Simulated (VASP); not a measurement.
# CaB2O4 (Pbcn) in VASP: single point with PBE

Aim: the single point of CaB2O4 with PBE.

Everything below comes from runs of VASP 6.6.1. Logs are shortened: lines on timing, memory, paths and dates and some standing lists are left out, and cuts for length are marked.

## (1) The structure

It takes space group Pbcn (No. 60, orthorhombic). The conventional cell has a = 11.626 Å, b = 4.289 Å, c = 6.178 Å, α = 90.00°, β = 90.00°, γ = 90.00°. Ca (site symmetry 2) has 6 O at 2.34 to 2.55 Å as nearest neighbours. B (site symmetry 1) has 3 O at 1.32 to 1.40 Å as nearest neighbours. Around O (site symmetry 1) lie 2 B at 1.39 to 1.40 Å. O (site symmetry 1) is surrounded by 1 B at 1.32 Å.

The cell comes from a database or a generator and needn't be the stable form of this composition.

## (2) Single point, PBE

Input file INCAR:

```
PREC = Accurate ; ENCUT = 520
EDIFF = 1E-6 ; ISMEAR = 0
SIGMA = 0.1 ; LREAL = Auto
LASPH = True ; NELM = 100
ALGO = Fast ; ISIF = 2
LWAVE = False ; LCHARG = False
GGA = PE ; NBANDS = 100
```

Input file KPOINTS:

```
Automatic mesh
0
Gamma
  2 4 4
```

Input file POSCAR:

```
CaB2O4
1.0
   11.6259900000      0.0000000000      0.0000000000
    0.0000000000      4.2891820000      0.0000000000
    0.0000000000      0.0000000000      6.1783000000
Ca B O
4 8 16
Direct
    0.5000000000      0.7719490000      0.2500000000
    0.0000000000      0.7280510000      0.7500000000
    0.5000000000      0.2280510000      0.7500000000
    0.0000000000      0.2719480000      0.2500000000
    0.3076070000      0.3286610000      0.1267440000
    0.6923930000      0.3286610000      0.3732560000
    0.1923930000      0.1713390000      0.6267440000
    0.8076070000      0.1713390000      0.8732560000
    0.1923930000      0.8286610000      0.1267440000
    0.8076070000      0.8286610000      0.3732560000
    0.3076070000      0.6713390000      0.6267440000
    0.6923930000      0.6713390000      0.8732560000
    0.7918440000      0.8483030000      0.8503670000
    0.2081560000      0.8483030000      0.6496330000
    0.7081560000      0.6516970000      0.3503670000
    0.2918440000      0.6516970000      0.1496330000
    0.0863880000      0.7283560000      0.0914380000
    0.9136120000      0.7283560000      0.4085620000
    0.4136120000      0.7716440000      0.5914380000
    0.5863880000      0.7716440000      0.9085620000
    0.9136120000      0.2716440000      0.9085620000
    0.0863880000      0.2716440000      0.5914380000
    0.5863880000      0.2283560000      0.4085620000
    0.4136120000      0.2283560000      0.0914380000
    0.2081560000      0.1516970000      0.1496330000
    0.7918440000      0.1516970000      0.3503670000
    0.2918440000      0.3483030000      0.6496330000
    0.7081560000      0.3483030000      0.8503670000
```

Potentials or basis: VASP PAW PBE potentials, release 64 (Ca_sv, B, O).

Started as:

```
$ cat potpaw_PBE.64/Ca_sv/POTCAR potpaw_PBE.64/B/POTCAR potpaw_PBE.64/O/POTCAR > POTCAR
$ mpirun -np 1 vasp_std > vasp.out
```

OUTCAR:

```text
PREC = Accurate
   ENCUT = 520
   EDIFF = 1E-6
   ISMEAR = 0
   LREAL = Auto
   LASPH = True
   NELM = 100
   ISIF = 2
   GGA = PE

 ion  position               nearest neighbor table
   1  0.500  0.772  0.250-  19 2.34  20 2.34  23 2.41  24 2.41  15 2.55  16 2.55
   2  0.000  0.728  0.750-  17 2.34  18 2.34  21 2.41  22 2.41  13 2.55  14 2.55
   3  0.500  0.228  0.750-  23 2.34  24 2.34  19 2.41  20 2.41  27 2.55  28 2.55
   4  0.000  0.272  0.250-  21 2.34  22 2.34  17 2.41  18 2.41  25 2.55  26 2.55
   5  0.308  0.329  0.127-  24 1.32  25 1.39  16 1.40
   6  0.692  0.329  0.373-  23 1.32  26 1.39  15 1.40
   7  0.192  0.171  0.627-  22 1.32  27 1.39  14 1.40
   8  0.808  0.171  0.873-  21 1.32  28 1.39  13 1.40
   9  0.192  0.829  0.127-  17 1.32  16 1.39  25 1.40
  10  0.808  0.829  0.373-  18 1.32  15 1.39  26 1.40
[... 16 lines left out ...]
  27  0.292  0.348  0.650-   7 1.39  11 1.40   3 2.55
  28  0.708  0.348  0.850-   8 1.39  12 1.40   3 2.55

  LATTYP: Found a simple orthorhombic cell.
 ALAT       =     4.2891820000
 B/A-ratio  =     1.4404378271
 C/A-ratio  =     2.7105378135

  Lattice vectors:

 A1 = (   0.0000000000,   4.2891820000,   0.0000000000)
 A2 = (   0.0000000000,   0.0000000000,   6.1783000000)
 A3 = (  11.6259900000,   0.0000000000,   0.0000000000)

Analysis of symmetry for initial positions (statically):
=====================================================================
 Subroutine PRICEL returns:
 Original cell was already a primitive cell.

 Routine SETGRP: Setting up the symmetry group for a
 simple orthorhombic supercell.

 Subroutine GETGRP returns: Found  8 space group operations
 (whereof  2 operations were pure point group operations)
 out of a pool of  8 trial point group operations.

The static configuration has the point symmetry S_2 .
 The point group associated with its full space group is D_2h.

Analysis of symmetry for dynamics (positions and initial velocities):
=====================================================================
 Subroutine PRICEL returns:
 Original cell was already a primitive cell.

 Routine SETGRP: Setting up the symmetry group for a
 simple orthorhombic supercell.

 Subroutine GETGRP returns: Found  8 space group operations
 (whereof  2 operations were pure point group operations)
 out of a pool of  8 trial point group operations.

The dynamic configuration has the point symmetry S_2 .
 The point group associated with its full space group is D_2h.

[... 149 lines left out ...]
   ISIF   =      2    stress and relaxation
   ISYM   =      2    0-nonsym 1-usesym 2-fastsym
   POTIM  = 0.5000    time-step for ionic-motion
   TEBEG  =    0.0;   TEEND  =   0.0 temperature during run
   PSTRESS=    0.0 pullay stress
   NELECT =     160.0000    total number of electrons
   NUPDOWN=      -1.0000    fix difference up-down
   EMIN   =  10.00;   EMAX   =-10.00  energy-range for DOS
   EFERMI =   0.00;   METHOD = LEGACY
   ISMEAR =     0;   SIGMA  =   0.10  broadening in eV -4-tet -1-fermi 0-gaus
   EFERMI_NEDOS =   21; number of points for ismear=-14 and -15
   IALGO  =     68    algorithm
   IMIX   =      4    mixing-type and parameters
     AMIX     =   0.40;   BMIX     =  1.00
     AMIX_MAG =   1.60;   BMIX_MAG =  1.00
  volume/ion in A,a.u.               =      11.00        74.25
  Fermi-wavevector in a.u.,A,eV,Ry     =   1.315902  2.486695 23.559837  1.731599
  Thomas-Fermi vector in A             =   2.446052
   LORBIT       =      0    0 simple, 1 ext, 2 COOP (PROOUT), +10 PAW based schemes
   GGA     = PE    functional components
   LHFCALC =     F    Hartree Fock is set to
   AEXX    =    0.0000 exact exchange contribution
   IVDW    =     0    specifies the selected vdW correction
   LEPSILON=     F    determine dielectric tensor
   LRPA    =     F    only Hartree local field effects (RPA)
 non-spin polarized calculation
 RMM-DIIS sequential band-by-band and
 Gauss-broadening in eV      SIGMA  =   0.10
  energy-cutoff  :      520.00
  volume of cell :      308.09
 maximum number of plane-waves:      8328
 NGX is ok and might be reduce to    90
   NGX = 43   NGY = 15   NGZ = 23

 number of electron     159.9999991 magnetization

 Free energy of the ion-electron system (eV)
  ---------------------------------------------------
  ext. energy  EPLUGINS =         0.00000000
  ---------------------------------------------------
  free energy    TOTEN  =      -216.61874002 eV

  energy without entropy =     -216.61874002  energy(sigma->0) =     -216.61874002

 E-fermi :   1.6020     XC(G=0):  -9.8639

 val. band max:        1.0826806985   @ k =   0.0000   0.5000   0.0000
 cond. band min:       6.5033444249   @ k =   0.0000   0.0000   0.0000
 fundamental gap:      5.4206637264
 Fermi energy:         1.6019759419

 k-point     1 :       0.0000    0.0000    0.0000
  band No.  band energies     occupation
      1     -36.4052      2.00000
      2     -36.4052      2.00000
      3     -36.3829      2.00000
      4     -36.3829      2.00000
      5     -19.2519      2.00000
      6     -19.1274      2.00000
[... 1699 lines left out ...]
     91       8.4926      0.00000
     92       8.4926      0.00000
 [bands above 92 left out]

------------------------ aborting loop because EDIFF is reached ----------------------------------------

  FORCE on cell =-STRESS in cart. coord.  units (eV):
  Direction    XX          YY          ZZ          XY          YZ          ZX
  --------------------------------------------------------------------------------------
  -------------------------------------------------------------------------------------
  Total        9.9613685      8.5547614      4.7258013      0.0000000      0.0000000      0.0000000
  in kB       51.8031507     44.4882244     24.5760811      0.0000000      0.0000000      0.0000000
  external PRESSURE =      40.2891521 kB  Pullay stress =       0.0000000 kB

 VOLUME and BASIS-vectors are now :
 -----------------------------------------------------------------------------
  energy-cutoff  :      520.00
  volume of cell :      308.09
      direct lattice vectors                 reciprocal lattice vectors
    11.625990000  0.000000000  0.000000000     0.086014180  0.000000000  0.000000000
     0.000000000  4.289182000  0.000000000     0.000000000  0.233144688  0.000000000
     0.000000000  0.000000000  6.178300000     0.000000000  0.000000000  0.161856821

 POSITION                                       TOTAL-FORCE (eV/Angst)
 -----------------------------------------------------------------------------------
      5.81299      3.31103      1.54458         0.000000      0.036092      0.000000
      0.00000      3.12274      4.63373         0.000000     -0.036092      0.000000
      5.81299      0.97815      4.63373         0.000000     -0.036092      0.000000
      0.00000      1.16643      1.54458         0.000000      0.036092      0.000000
      3.57624      1.40969      0.78306        -0.129634      0.039336      0.015710
      8.04975      1.40969      2.30609         0.129634      0.039336     -0.015710
[... 20 lines left out ...]
      3.39298      1.49393      4.01363         0.201794     -0.070007      0.043489
      8.23301      1.49393      5.25382        -0.201794     -0.070007     -0.043489
 -----------------------------------------------------------------------------------
    total drift:                                0.000000     -0.042455      0.000000

  FREE ENERGIE OF THE ION-ELECTRON SYSTEM (eV)
  ---------------------------------------------------
  free  energy   TOTEN  =      -216.6187400188 eV

  energy  without entropy=     -216.6187400188  energy(sigma->0) =     -216.61874002
```

OSZICAR:

```text
N       E                     dE             d eps       ncg     rms          rms(c)
DAV:   1     0.149532002553E+04    0.14953E+04   -0.84447E+04  3600   0.158E+03
DAV:   2    -0.988470017716E+02   -0.15942E+04   -0.15408E+04  4400   0.429E+02
DAV:   3    -0.233356821555E+03   -0.13451E+03   -0.13374E+03  4396   0.132E+02
[... 17 lines left out ...]
RMM:  21    -0.216618742601E+03    0.10063E-04   -0.49998E-05  6881   0.187E-02    0.233E-02
RMM:  22    -0.216618740399E+03    0.22020E-05   -0.29985E-05  6280   0.131E-02    0.144E-02
RMM:  23    -0.216618740546E+03   -0.14681E-06   -0.17094E-05  5256   0.925E-03    0.968E-03
RMM:  24    -0.216618740010E+03    0.53558E-06   -0.10901E-05  5180   0.803E-03    0.411E-03
RMM:  25    -0.216618740019E+03   -0.84383E-08   -0.44337E-06  4216   0.542E-03
   1 F= -.21661874E+03 E0= -.21661874E+03  d E =-.702749E-14
```

Run time: 15 min. Hardware: 1 thread of AMD EPYC 9R45 (Zen 5), shared host; peak memory 0.54 GiB.

Results:

```
Free energy            : -216.6187 eV
Pressure               : 4.0 GPa
Largest force          : 0.400 eV/Å
Band gap on the k mesh : 5.42 eV, indirect (least direct gap 5.60 eV)
```

Forces in eV/Å, atoms in the order of the input:
```
Ca   0.000  0.036  0.000
Ca   0.000 -0.036  0.000
Ca   0.000 -0.036  0.000
Ca   0.000  0.036  0.000
B   -0.130  0.039  0.016
B    0.130  0.039 -0.016
B    0.130 -0.039  0.016
B   -0.130 -0.039 -0.016
B    0.130  0.039  0.016
B   -0.130  0.039 -0.016
B   -0.130 -0.039  0.016
B    0.130 -0.039 -0.016
O    0.202 -0.070 -0.043
O   -0.202 -0.070  0.043
O   -0.202  0.070 -0.043
O    0.202  0.070  0.043
O   -0.378 -0.117 -0.060
O    0.378 -0.117  0.060
O    0.378  0.117 -0.060
O   -0.378  0.117  0.060
O    0.378  0.117  0.060
O   -0.378  0.117 -0.060
O   -0.378 -0.117  0.060
O    0.378 -0.117 -0.060
O   -0.202  0.070  0.043
O    0.202  0.070 -0.043
O    0.202 -0.070  0.043
O   -0.202 -0.070 -0.043
```

A k mesh can miss the band edges. Expect the measured gap to be larger: semilocal functionals such as PBE lack the derivative discontinuity.
